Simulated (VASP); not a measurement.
# SbPd (P1) in VASP: single point with r2SCAN

Aim: the single point of SbPd with r2SCAN.

Program: VASP 6.6.1. These are calculated values, not measurements. Logs are shortened: lines on timing, memory, paths and dates and some standing lists are left out, and cuts for length are marked.

## Step 1: The cell of the first run

The typed cell holds 16 atoms: a = 8.198 Å, b = 8.198 Å, c = 5.663 Å, α = 90.00°, β = 90.00°, γ = 120.00°.

## Step 2: Single point, r2SCAN

POSCAR reads:

```
SbPd
1.0
    8.1980070773      0.0000000001      0.0000000000
   -4.0990035387      7.0996823893      0.0000000000
    0.0000000000      0.0000000000      5.6632365182
Sb Pd
8 8
Direct
    0.1694217530      0.3400874670      0.2475118239
    0.3425205556      0.1646087720      0.7634906270
    0.1807904047      0.8435921034      0.2412299037
    0.3310886488      0.6637811020      0.7530496009
    0.6659938821      0.3275143693      0.2503836800
    0.8324393457      0.1795018326      0.7443399170
    0.6679119955      0.8425582543      0.2591489858
    0.8385249306      0.6643642266      0.7466495504
    0.0031239338     -0.0011817430     -0.0001862892
   -0.0030729444     -0.0114957255      0.4996450335
    0.0004203019      0.4972166086      0.0042269116
   -0.0142944683      0.4938236400      0.5044565931
    0.4865297333     -0.0103590550      0.0013119706
    0.4942114708      0.0021371378      0.4882656748
    0.4962205534      0.5011507283     -0.0022736116
    0.5040338762      0.4989513341      0.4979131617
```

INCAR.step1 reads:

```
SYSTEM = SbPd
  ALGO = Normal
  EDIFF = 1E-4
  ENCUT = 520
  GGA = PE
  ISMEAR = -1
  LASPH = .True.
  LCHARG = .False.
  LREAL = Auto
  LWAVE = .True.
  NBANDS = 74
  NELM = 80
  PREC = Accurate
  SIGMA = 0.086
```

INCAR.step2 reads:

```
SYSTEM = SbPd
  ALGO = Normal
  EDIFF = 1E-7
  ENCUT = 520
  ISIF = 2
  ISMEAR = -1
  ISTART = 1
  LASPH = .True.
  LCHARG = .False.
  LMIXTAU = .True.
  LREAL = Auto
  LWAVE = .False.
  METAGGA = R2SCAN
  NBANDS = 74
  NELM = 80
  PREC = Accurate
  SIGMA = 0.086
```

KPOINTS reads:

```
k-points
0
Gamma
  3 3 2
  0 0 0
```

Potentials or basis: VASP PAW PBE potentials, release 64 (Sb, Pd).

Started as:

```sh
$ cat potpaw_PBE.64/Sb/POTCAR potpaw_PBE.64/Pd/POTCAR > POTCAR
$ cp INCAR.step1 INCAR
$ mpirun -np 1 vasp_std > vasp.out
$ cp INCAR.step2 INCAR
$ mpirun -np 1 vasp_std > vasp.out
```

OUTCAR:

```text
SYSTEM = SbPd
   EDIFF = 1E-7
   ENCUT = 520
   ISIF = 2
   ISMEAR = -1
   ISTART = 1
   LASPH = .True.
   LREAL = Auto
   METAGGA = R2SCAN
   NELM = 80
   PREC = Accurate

 ion  position               nearest neighbor table
   1  0.169  0.340  0.248-  11 2.69  15 2.72  16 2.77   9 2.80  12 2.81  10 2.88   4 3.62   4 3.67
                             2 3.69   6 3.69   6 3.72
   2  0.343  0.165  0.763-  13 2.64  14 2.72  15 2.74   9 2.76  16 2.81  10 2.87   3 3.54   5 3.59
                             1 3.69   5 3.70   3 3.73
   3  0.181  0.844  0.241-  13 2.56  14 2.63   9 2.73  10 2.76  11 2.80  12 2.90   2 3.54   4 3.63
                             8 3.71   4 3.73   2 3.73   8 3.76
   4  0.331  0.664  0.753-  13 2.71  15 2.71  11 2.74  16 2.80  12 2.83  14 2.83   1 3.62   3 3.63
                             1 3.67   7 3.68   3 3.73   7 3.73
   5  0.666  0.328  0.250-  14 2.68  12 2.69  16 2.75  11 2.75  13 2.78  15 2.83   6 3.58   2 3.59
                             6 3.63   8 3.69   2 3.70   8 3.72
   6  0.832  0.180  0.744-  12 2.61  11 2.69  14 2.81  13 2.86  10 2.88   9 2.88   5 3.58   5 3.63
                             7 3.64   1 3.69   1 3.72   7 3.77
   7  0.668  0.843  0.259-  14 2.70  10 2.71  13 2.76  16 2.79   9 2.80  15 2.84   6 3.64   4 3.68
                             8 3.71   4 3.73   6 3.77
   8  0.839  0.664  0.747-  12 2.64  10 2.69  11 2.75  16 2.76   9 2.77  15 2.82   5 3.69   3 3.71
                             7 3.71   5 3.72   3 3.76
   9  0.003  0.999  1.000-   3 2.73   2 2.76   8 2.77   7 2.80   1 2.80  10 2.83  10 2.83   6 2.88
[... 11 lines left out ...]
  15  0.496  0.501  0.998-   4 2.71   1 2.72   2 2.74   8 2.82   5 2.83  16 2.83  16 2.83   7 2.84

  16  0.504  0.499  0.498-   5 2.75   8 2.76   1 2.77   7 2.79   4 2.80   2 2.81  15 2.83  15 2.83

  LATTYP: Found a hexagonal cell.
 ALAT       =     8.1980070773
 C/A-ratio  =     0.6908064929

  Lattice vectors:

 A1 = (   8.1980070773,   0.0000000001,   0.0000000000)
 A2 = (  -4.0990035387,   7.0996823893,   0.0000000000)
 A3 = (   0.0000000000,   0.0000000000,   5.6632365182)

Analysis of symmetry for initial positions (statically):
=====================================================================
 Subroutine PRICEL returns:
 Original cell was already a primitive cell.

 Routine SETGRP: Setting up the symmetry group for a
 hexagonal supercell.

 Subroutine GETGRP returns: Found  1 space group operations
 (whereof  1 operations were pure point group operations)
 out of a pool of 24 trial point group operations.

The static configuration has the point symmetry C_1 .

Analysis of symmetry for dynamics (positions and initial velocities):
=====================================================================
 Subroutine PRICEL returns:
 Original cell was already a primitive cell.

 Routine SETGRP: Setting up the symmetry group for a
 hexagonal supercell.

 Subroutine GETGRP returns: Found  1 space group operations
 (whereof  1 operations were pure point group operations)
 out of a pool of 24 trial point group operations.

The dynamic configuration has the point symmetry C_1 .

 Subroutine INISYM returns: Found  1 space group operations
 (whereof  1 operations are pure point group operations),
 and found     1 'primitive' translations

----------------------------------------------------------------------------------------

                                     Primitive cell

  volume of cell :     329.6188

  direct lattice vectors                    reciprocal lattice vectors
     8.198007077  0.000000000  0.000000000     0.121980866  0.070425686  0.000000000
    -4.099003539  7.099682389  0.000000000    -0.000000000  0.140851371  0.000000000
     0.000000000  0.000000000  5.663236518     0.000000000  0.000000000  0.176577474

  length of vectors
     8.198007077  8.198007077  5.663236518     0.140851371  0.140851371  0.176577474

  position of ions in fractional coordinates (direct lattice)
     0.169421753  0.340087467  0.247511824
     0.342520556  0.164608772  0.763490627
     0.180790405  0.843592103  0.241229904
     0.331088649  0.663781102  0.753049601
     0.665993882  0.327514369  0.250383680
     0.832439346  0.179501833  0.744339917
[... 8 lines left out ...]
     0.496220553  0.501150728  0.997726388
     0.504033876  0.498951334  0.497913162

  ion indices of the primitive-cell ions
   primitive index   ion index
                 1           1
                 2           2
                 3           3
                 4           4
                 5           5
                 6           6
[... 8 lines left out ...]
                15          15
                16          16

----------------------------------------------------------------------------------------

 KPOINTS: k-points

Automatic generation of k-mesh.
 Grid dimensions read from file:
 generate k-points for:    3    3    2

 Generating k-lattice:

  Cartesian coordinates                     Fractional coordinates (reciprocal lattice)
     0.040660289  0.023475229  0.000000000     0.333333333  0.000000000  0.000000000
    -0.000000000  0.046950457  0.000000000     0.000000000  0.333333333  0.000000000
     0.000000000  0.000000000  0.088288737     0.000000000  0.000000000  0.500000000

  Length of vectors
     0.046950457  0.046950457  0.088288737

  Shift w.r.t. Gamma in fractional coordinates (k-lattice)
     0.000000000  0.000000000  0.000000000

 Subroutine IBZKPT returns following result:
 ===========================================

 Found     10 irreducible k-points:

 Following reciprocal coordinates:
            Coordinates               Weight
  0.000000  0.000000  0.000000      1.000000
  0.333333  0.000000  0.000000      2.000000
  0.000000  0.333333  0.000000      2.000000
 -0.333333  0.333333  0.000000      2.000000
  0.333333  0.333333  0.000000      2.000000
  0.000000  0.000000  0.500000      1.000000
  0.333333  0.000000  0.500000      2.000000
  0.000000  0.333333  0.500000      2.000000
 -0.333333  0.333333  0.500000      2.000000
  0.333333  0.333333  0.500000      2.000000
   k-points           NKPTS =     10   k-points in BZ     NKDIM =     10   number of bands    NBANDS=     74
   number of dos      NEDOS =    301   number of ions     NIONS =     16
   total plane-waves  NPLWV = 172032
   dimension x,y,z NGX =    64 NGY =   64 NGZ =   42
   dimension x,y,z NGXF=   128 NGYF=  128 NGZF=   84
   ions per type =               8   8
   NGX,Y,Z   is equivalent  to a cutoff of  12.98, 12.98, 12.33 a.u.
   NGXF,Y,Z  is equivalent  to a cutoff of  25.96, 25.96, 24.66 a.u.
 SYSTEM =  SbPd
   PREC   = accura    normal or accurate (medium, high low for compatibility)
   ISTART =      1    job   : 0-new  1-cont  2-samecut
   ICHARG =      0    charge: 1-file 2-atom 10-const
   ISPIN  =      1    spin polarized calculation?
   LNONCOLLINEAR =      F non collinear calculations
   LSORBIT =      F    spin-orbit coupling
   LASPH  =      T    aspherical Exc in radial PAW
   ENCUT  =  520.0 eV  38.22 Ry    6.18 a.u.  15.24 15.24 10.53*2*pi/ulx,y,z
   NELM   =     80;   NELMIN=  2; NELMDL=  0     # of ELM steps
   EDIFF  = 0.1E-06   stopping-criterion for ELM
   LREAL  =      T    real-space projection
   EDIFFG = 0.1E-05   stopping-criterion for IOM
   NSW    =      0    number of steps for IOM
   IBRION =     -1    ionic relax: 0-MD 1-quasi-New 2-CG
   NFREE  =      0    steps in history (QN), initial steepest desc. (CG)
   ISIF   =      2    stress and relaxation
   ISYM   =      2    0-nonsym 1-usesym 2-fastsym
   POTIM  = 0.5000    time-step for ionic-motion
   TEBEG  =    0.0;   TEEND  =   0.0 temperature during run
   PSTRESS=    0.0 pullay stress
   NELECT =     120.0000    total number of electrons
   NUPDOWN=      -1.0000    fix difference up-down
   EMIN   =  10.00;   EMAX   =-10.00  energy-range for DOS
   EFERMI =   0.00;   METHOD = LEGACY
   ISMEAR =    -1;   SIGMA  =   0.09  broadening in eV -4-tet -1-fermi 0-gaus
   EFERMI_NEDOS =   21; number of points for ismear=-14 and -15
   IALGO  =     38    algorithm
   IMIX   =      4    mixing-type and parameters
     AMIX     =   0.40;   BMIX     =  1.00
     AMIX_MAG =   1.60;   BMIX_MAG =  1.00
  volume/ion in A,a.u.               =      20.60       139.02
  Fermi-wavevector in a.u.,A,eV,Ry     =   1.168955  2.209005 18.591773  1.366457
  Thomas-Fermi vector in A             =   2.305435
   LORBIT       =      0    0 simple, 1 ext, 2 COOP (PROOUT), +10 PAW based schemes
   METAGGA = R2SCAN    functional components
   LHFCALC =     F    Hartree Fock is set to
   AEXX    =    0.0000 exact exchange contribution
   IVDW    =     0    specifies the selected vdW correction
   LEPSILON=     F    determine dielectric tensor
   LRPA    =     F    only Hartree local field effects (RPA)
 non-spin polarized calculation
  energy-cutoff  :      520.00
  volume of cell :      329.62
 maximum number of plane-waves:      8925
 NGX is ok and might be reduce to    64
   NGX = 31   NGY = 31   NGZ = 21

 number of electron     119.9999990 magnetization

 Free energy of the ion-electron system (eV)
  ---------------------------------------------------
  ext. energy  EPLUGINS =         0.00000000
  ---------------------------------------------------
  free energy    TOTEN  =      -396.14191936 eV

  energy without entropy =     -395.99608979  energy(sigma->0) =     -396.06900458

 E-fermi :   9.0625     XC(G=0): -11.9260

 val. band max:        8.9716042857   @ k =   0.3333   0.0000   0.5000
 cond. band min:       9.0854335110   @ k =   0.0000   0.3333   0.0000
 fundamental gap:      0.1138292252
 Fermi energy:         9.0624501977

 k-point     1 :       0.0000    0.0000    0.0000
  band No.  band energies     occupation
      1      -3.2971      2.00000
      2      -1.2143      2.00000
      3      -1.1670      2.00000
      4      -1.0426      2.00000
      5      -1.0145      2.00000
      6      -0.9838      2.00000
[... 739 lines left out ...]
     71      13.0136      0.00000
     72      13.0561      0.00000
 [bands above 72 left out]

------------------------ aborting loop because EDIFF is reached ----------------------------------------

  FORCE on cell =-STRESS in cart. coord.  units (eV):
  Direction    XX          YY          ZZ          XY          YZ          ZX
  --------------------------------------------------------------------------------------
  -------------------------------------------------------------------------------------
  Total        3.3819148      1.8578191      1.5978558      0.0345422     -0.4634681     -0.0357593
  in kB       16.4384680      9.0302982      7.7666951      0.1678993     -2.2527788     -0.1738150
  external PRESSURE =      11.0784871 kB  Pullay stress =       0.0000000 kB

 VOLUME and BASIS-vectors are now :
 -----------------------------------------------------------------------------
  energy-cutoff  :      520.00
  volume of cell :      329.62
      direct lattice vectors                 reciprocal lattice vectors
     8.198007077  0.000000000  0.000000000     0.121980866  0.070425686  0.000000000
    -4.099003539  7.099682389  0.000000000    -0.000000000  0.140851371  0.000000000
     0.000000000  0.000000000  5.663236518     0.000000000  0.000000000  0.176577474

 POSITION                                       TOTAL-FORCE (eV/Angst)
 -----------------------------------------------------------------------------------
     -0.00510      2.41451      1.40172         0.114186     -0.434958      0.258936
      2.13325      1.16867      4.32383        -0.847924      0.208485     -0.455950
     -1.97577      5.98924      1.36614        -1.237406     -0.925373      0.384340
     -0.00657      4.71264      4.26470         0.065797     -0.033644     -0.337647
      4.11734      2.32525      1.41798        -0.343141      0.456259     -0.247412
      6.08857      1.27441      4.21537         0.427810     -1.099128      0.248749
[... 8 lines left out ...]
      2.01380      3.55801      5.65036         0.293794      0.148849      0.137984
      2.08687      3.54240      2.81980        -0.095591      0.035517      0.033828
 -----------------------------------------------------------------------------------
    total drift:                               -0.009078     -0.011513     -0.000962

  FREE ENERGIE OF THE ION-ELECTRON SYSTEM (eV)
  ---------------------------------------------------
  free  energy   TOTEN  =      -396.1419193627 eV

  energy  without entropy=     -395.9960897891  energy(sigma->0) =     -396.06900458
```

It took 21 min on 1 thread of Intel Xeon Platinum 8259CL at 2.50GHz (Skylake/Cascade Lake), shared host; peak memory 0.55 GiB.

What came out:

* Free energy: -396.1419 eV
* Pressure: 1.1 GPa
* Largest force: 1.592 eV/Å
* Band gap on the k mesh: zero (bands 60 and 61 overlap by 0.92 eV)

Forces on the atoms (eV/Å):
```
Sb   0.114 -0.435  0.259
Sb  -0.848  0.208 -0.456
Sb  -1.237 -0.925  0.384
Sb   0.066 -0.034 -0.338
Sb  -0.343  0.456 -0.247
Sb   0.428 -1.099  0.249
Sb   0.421 -0.551 -0.246
Sb  -0.602  0.229  0.322
Pd  -0.222  0.261 -0.061
Pd   0.051  0.538  0.076
Pd  -0.011  0.258  0.072
Pd   0.585  0.469 -0.462
Pd   1.012  0.401 -0.664
Pd   0.388  0.038  0.940
Pd   0.294  0.149  0.138
Pd  -0.096  0.036  0.034
```

Caveat: the k points lie up to 0.55 Å⁻¹ apart, too coarse for converged energies and pressures of a metal; the PAW data sets were made with another functional, which shifts forces and pressure a little; spin-orbit coupling is left out, which moves the levels of the heavy elements.

The gap in the log of VASP goes by the Fermi energy; the results here count the filled bands.